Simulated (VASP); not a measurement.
# CaGe2O5 (C2/c) in VASP: electric field gradients with r2SCAN

Aim: the electric field gradients of CaGe2O5 with r2SCAN.

Program: VASP 6.6.1. These are calculated values, not measurements. Logs are shortened: lines on timing, memory, paths and dates and some standing lists are left out, and cuts for length are marked.

## 1. The cell of the first run

It takes space group C2/c (No. 15, monoclinic). Conventional cell: a = 6.563 Å, b = 8.806 Å, c = 6.896 Å, α = 90.00°, β = 113.19°, γ = 90.00°. Ca (site symmetry 2) has 7 O at 2.29 to 2.51 Å within 3.0 Å. Within 2.3 Å of Ge (site symmetry 2) lie 4 O at 1.75 to 1.76 Å. Within 2.4 Å of Ge (site symmetry -1) lie 6 O at 1.83 to 1.94 Å. Within 2.3 Å of O (site symmetry 1) lie 2 Ge at 1.75 to 1.94 Å. Within 2.3 Å of O (site symmetry 1) lie 2 Ge at 1.76 to 1.94 Å. O (site symmetry 2) has 2 Ge at 1.83 Å and 1 Ca at 2.29 Å within 2.4 Å.

## 2. Electric field gradients, r2SCAN

POSCAR

```
CaGe2O5
1.0
    3.2817101548     -4.4030153000      0.0000000000
    3.2817101548      4.4030153000      0.0000000000
   -2.7156325054      0.0000000000      6.3385436992
Ca Ge O
2 4 10
Direct
    0.6709770200      0.3290229800      0.7500000000
    0.3290229800      0.6709770200      0.2500000000
    0.6849106300      0.3150893700      0.2500000000
    0.3150893700      0.6849106300      0.7500000000
    0.0000000000      0.0000000000      0.0000000000
    0.0000000000      0.0000000000      0.5000000000
    0.0968607100      0.6929240200      0.8987622800
    0.3070759800      0.9031392900      0.6012377200
    0.9031392900      0.3070759800      0.1012377200
    0.6929240200      0.0968607100      0.3987622800
    0.3663604600      0.2467686700      0.0734164300
    0.7532313300      0.6336395400      0.4265835700
    0.9313350700      0.0686649300      0.7500000000
    0.0686649300      0.9313350700      0.2500000000
    0.2467686700      0.3663604600      0.5734164300
    0.6336395400      0.7532313300      0.9265835700
```

INCAR.step1

```
SYSTEM = CaGe2O5
PREC = Accurate
ENCUT = 520
ISMEAR = -1
SIGMA = 0.02
LREAL = Auto
LASPH = .True.
NELM = 100
NBANDS = 82
GGA = PE
ALGO = Normal
EDIFF = 1E-4
LWAVE = .True.
LCHARG = .False.
```

INCAR.step2

```
SYSTEM = CaGe2O5
PREC = Accurate
ENCUT = 520
EDIFF = 1E-8
ISMEAR = -1
SIGMA = 0.02
LREAL = Auto
LASPH = .True.
NELM = 100
ALGO = Normal
ISIF = 2
LWAVE = .False.
LCHARG = .False.
METAGGA = R2SCAN
LMIXTAU = .True.
LEFG = .True.
NBANDS = 82
ISTART = 1
```

KPOINTS

```
regular mesh
0
Gamma
  5 5 4
  0 0 0
```

Potentials or basis: VASP PAW PBE potentials, release 64 (Ca_sv, Ge_d, O).

On the command line:

```sh
> cat potpaw_PBE.64/Ca_sv/POTCAR potpaw_PBE.64/Ge_d/POTCAR potpaw_PBE.64/O/POTCAR > POTCAR
> cp INCAR.step1 INCAR
> mpirun -np 1 vasp_std > vasp.out
> cp INCAR.step2 INCAR
> mpirun -np 1 vasp_std > vasp.out
```

OUTCAR:

```text
SYSTEM = CaGe2O5
   PREC = Accurate
   ENCUT = 520
   EDIFF = 1E-8
   ISMEAR = -1
   LREAL = Auto
   LASPH = .True.
   NELM = 100
   ISIF = 2
   METAGGA = R2SCAN
   ISTART = 1

 ion  position               nearest neighbor table
   1  0.671  0.329  0.750-  13 2.29   8 2.40   7 2.40  15 2.45  16 2.45  10 2.51   9 2.51
   2  0.329  0.671  0.250-  14 2.29  10 2.40   9 2.40  12 2.45  11 2.45   8 2.51   7 2.51
   3  0.685  0.315  0.250-   9 1.75  10 1.75  11 1.76  12 1.76
   4  0.315  0.685  0.750-   7 1.75   8 1.75  15 1.76  16 1.76
   5  0.000  0.000  0.000-  13 1.83  14 1.83   7 1.94   9 1.94  11 1.94  16 1.94
   6  0.000  0.000  0.500-  13 1.83  14 1.83   8 1.94  10 1.94  12 1.94  15 1.94
   7  0.097  0.693  0.899-   4 1.75   5 1.94   1 2.40   2 2.51
   8  0.307  0.903  0.601-   4 1.75   6 1.94   1 2.40   2 2.51
   9  0.903  0.307  0.101-   3 1.75   5 1.94   2 2.40   1 2.51
  10  0.693  0.097  0.399-   3 1.75   6 1.94   2 2.40   1 2.51
  11  0.366  0.247  0.073-   3 1.76   5 1.94   2 2.45
  12  0.753  0.634  0.427-   3 1.76   6 1.94   2 2.45
  13  0.931  0.069  0.750-   5 1.83   6 1.83   1 2.29
  14  0.069  0.931  0.250-   5 1.83   6 1.83   2 2.29
  15  0.247  0.366  0.573-   4 1.76   6 1.94   1 2.45
  16  0.634  0.753  0.927-   4 1.76   5 1.94   1 2.45

  LATTYP: Found a base centered monoclinic cell.
 ALAT       =     6.5634203096
 B/A-ratio  =     1.3416831750
 C/A-ratio  =     1.0506383430
 COS(beta)  =    -0.3938107214

  Lattice vectors:

 A1 = (   3.2817101548,  -4.4030153000,   0.0000000000)
 A2 = (   3.2817101548,   4.4030153000,   0.0000000000)
 A3 = (  -2.7156325054,   0.0000000000,   6.3385436992)

Analysis of symmetry for initial positions (statically):
=====================================================================
 Subroutine PRICEL returns:
 Original cell was already a primitive cell.

 Routine SETGRP: Setting up the symmetry group for a
 base centered monoclinic supercell.

 Subroutine GETGRP returns: Found  4 space group operations
 (whereof  2 operations were pure point group operations)
 out of a pool of  4 trial point group operations.

The static configuration has the point symmetry S_2 .
 The point group associated with its full space group is C_2h.

[... 2191 lines left out ...]

------------------------ aborting loop because EDIFF is reached ----------------------------------------

  FORCE on cell =-STRESS in cart. coord.  units (eV):
  Direction    XX          YY          ZZ          XY          YZ          ZX
  --------------------------------------------------------------------------------------
  -------------------------------------------------------------------------------------
  Total        0.2525536      0.2506023      0.2555016      0.0000000      0.0000000      0.0159548
  in kB        2.2089928      2.1919255      2.2347773      0.0000000      0.0000000      0.1395509
  external PRESSURE =       2.2118986 kB  Pullay stress =       0.0000000 kB

 VOLUME and BASIS-vectors are now :
 -----------------------------------------------------------------------------
  energy-cutoff  :      520.00
  volume of cell :      183.18
      direct lattice vectors                 reciprocal lattice vectors
     3.281710155 -4.403015300  0.000000000     0.152359586 -0.113558542  0.065275663
     3.281710155  4.403015300  0.000000000     0.152359586  0.113558542  0.065275663
    -2.715632505  0.000000000  6.338543699     0.000000000  0.000000000  0.157764945

 POSITION                                       TOTAL-FORCE (eV/Angst)
 -----------------------------------------------------------------------------------
      1.24499     -1.50563      4.75391        -0.000000      0.013005      0.000000
      2.60280      1.50563      1.58464         0.000000     -0.013005      0.000000
      2.60280     -1.62833      1.58464         0.000000      0.000505     -0.000000
      1.24499      1.62833      4.75391        -0.000000     -0.000505      0.000000
      0.00000      0.00000      0.00000         0.000000      0.000000      0.000000
     -1.35782      0.00000      3.16927         0.000000      0.000000      0.000000
[... 8 lines left out ...]
      0.45492      0.52656      3.63463        -0.003381      0.003825     -0.017125
      2.03505      0.52656      5.87319         0.003381      0.003825      0.017125
 -----------------------------------------------------------------------------------
    total drift:                                0.000000     -0.000000      0.000000

  FREE ENERGIE OF THE ION-ELECTRON SYSTEM (eV)
  ---------------------------------------------------
  free  energy   TOTEN  =      -165.9585750862 eV

  energy  without entropy=     -165.9585750862  energy(sigma->0) =     -165.95857509

 Electric field gradients (V/A^2)
---------------------------------------------------------------------
 ion       V_xx      V_yy      V_zz      V_xy      V_xz      V_yz
---------------------------------------------------------------------
   1      13.763   -32.612    18.849    -0.000   -38.052    -0.000
   2      13.763   -32.612    18.849    -0.000   -38.052    -0.000
   3      20.950   -21.949     0.999     0.000     3.788     0.000
   4      20.950   -21.949     0.999     0.000     3.788     0.000
   5      30.075    31.080   -61.155   -13.898    48.100    33.098
   6      30.075    31.080   -61.155    13.898    48.100   -33.098
[... 8 lines left out ...]
  15      25.360    -5.685   -19.675    51.400    47.221    59.648
  16      25.360    -5.685   -19.675   -51.400    47.221   -59.648
---------------------------------------------------------------------

 Electric field gradients after diagonalization (V/A^2)
 (convention: |V_zz| > |V_xx| > |V_yy|)
----------------------------------------------------------------------
 ion       V_xx      V_yy      V_zz     asymmetry (V_yy - V_xx)/ V_zz
----------------------------------------------------------------------
   1     -32.612   -21.831    54.443       0.198
   2     -32.612   -21.831    54.443       0.198
   3      21.645     0.305   -21.949       0.972
   4      21.645     0.305   -21.949       0.972
   5      50.759    41.517   -92.276       0.100
   6      50.759    41.517   -92.276       0.100
[... 8 lines left out ...]
  15     -72.758   -34.265   107.023       0.360
  16     -72.758   -34.265   107.023       0.360
----------------------------------------------------------------------

           NMR quadrupolar parameters

 Cq : quadrupolar parameter    Cq=e*Q*V_zz/h
 eta: asymmetry parameters     (V_yy - V_xx)/ V_zz
 Q  : nuclear electric quadrupole moment in mb (millibarn)
----------------------------------------------------------------------
 ion       Cq(MHz)       eta       Q (mb)
----------------------------------------------------------------------
   1       0.132       0.198       1.000
   2       0.132       0.198       1.000
   3      -0.053       0.972       1.000
   4      -0.053       0.972       1.000
   5      -0.223       0.100       1.000
   6      -0.223       0.100       1.000
[... 8 lines left out ...]
  15       0.259       0.360       1.000
  16       0.259       0.360       1.000
----------------------------------------------------------------------
```

OSZICAR.step1:

```text
N       E                     dE             d eps       ncg     rms          rms(c)
DAV:   1     0.234093330615E+04    0.23409E+04   -0.59369E+04  7686   0.378E+03
DAV:   2     0.490929126603E+03   -0.18500E+04   -0.17349E+04  5492   0.117E+03
DAV:   3    -0.585380126256E+02   -0.54947E+03   -0.52898E+03  6262   0.320E+02
DAV:   4    -0.116686398263E+03   -0.58148E+02   -0.57602E+02  6860   0.123E+02
DAV:   5    -0.119539819598E+03   -0.28534E+01   -0.28447E+01  8320   0.252E+01    0.246E+01
DAV:   6    -0.104131830344E+03    0.15408E+02   -0.68773E+01  9280   0.949E+01    0.816E+00
DAV:   7    -0.104498108466E+03   -0.36628E+00   -0.72593E+00  6800   0.103E+01    0.504E+00
DAV:   8    -0.104456554286E+03    0.41554E-01   -0.10288E+00  8224   0.801E+00    0.138E+00
DAV:   9    -0.104424848020E+03    0.31706E-01   -0.28991E-01  8112   0.451E+00    0.283E-01
DAV:  10    -0.104428761781E+03   -0.39138E-02   -0.32097E-02  7768   0.103E+00    0.261E-01
DAV:  11    -0.104429551744E+03   -0.78996E-03   -0.49202E-03  7896   0.469E-01    0.120E-01
DAV:  12    -0.104429620429E+03   -0.68685E-04   -0.85054E-04  7264   0.369E-01
   1 F= -.10442962E+03 E0= -.10442962E+03  d E =-.559249E-13
```

Run time: 39 min. Hardware: 1 thread of Intel Xeon Platinum 8559C (Emerald Rapids), shared host; peak memory 0.51 GiB.

What came out:

```
Free energy                             : -165.9586 eV
Pressure                                : 0.2 GPa
Largest force                           : 0.018 eV/Å
Band gap on the k mesh                  : 3.38 eV (least direct gap 3.39 eV)
Largest electric field gradient by atom : Ca +54.4; Ge -21.9, -92.3 (each value once); O +98.0, +107.0, +125.1 (each value once) V/Å²
```

Forces in eV/Å, atoms in the order of the input:
```
Ca   0.000  0.013  0.000
Ca   0.000 -0.013  0.000
Ge   0.000  0.001  0.000
Ge   0.000 -0.001  0.000
Ge   0.000  0.000  0.000
Ge   0.000  0.000  0.000
O   -0.010  0.007 -0.002
O    0.010  0.007  0.002
O    0.010 -0.007  0.002
O   -0.010 -0.007 -0.002
O   -0.003 -0.004 -0.017
O    0.003 -0.004  0.017
O    0.000  0.008  0.000
O    0.000 -0.008  0.000
O   -0.003  0.004 -0.017
O    0.003  0.004  0.017
```

Electric field gradients, principal values (V/Å²):
| atom | least | middle | greatest (by size) |
| --- | --- | --- | --- |
| 1 Ca | -21.831 | -32.612 | 54.443 |
| 2 Ca | -21.831 | -32.612 | 54.443 |
| 3 Ge | 0.305 | 21.645 | -21.949 |
| 4 Ge | 0.305 | 21.645 | -21.949 |
| 5 Ge | 41.517 | 50.759 | -92.276 |
| 6 Ge | 41.517 | 50.759 | -92.276 |
| 7 O | -28.814 | -69.161 | 97.975 |
| 8 O | -28.814 | -69.161 | 97.975 |
| 9 O | -28.814 | -69.161 | 97.975 |
| 10 O | -28.814 | -69.161 | 97.975 |
| 11 O | -34.265 | -72.758 | 107.023 |
| 12 O | -34.265 | -72.758 | 107.023 |
| 13 O | -31.128 | -93.987 | 125.116 |
| 14 O | -31.128 | -93.987 | 125.116 |
| 15 O | -34.265 | -72.758 | 107.023 |
| 16 O | -34.265 | -72.758 | 107.023 |

Caveat: without QUAD_EFG the Cq values of the log hold for a quadrupole moment of 1 mb, not for the nuclei; the PAW data sets were made with another functional, which shifts forces and pressure a little.
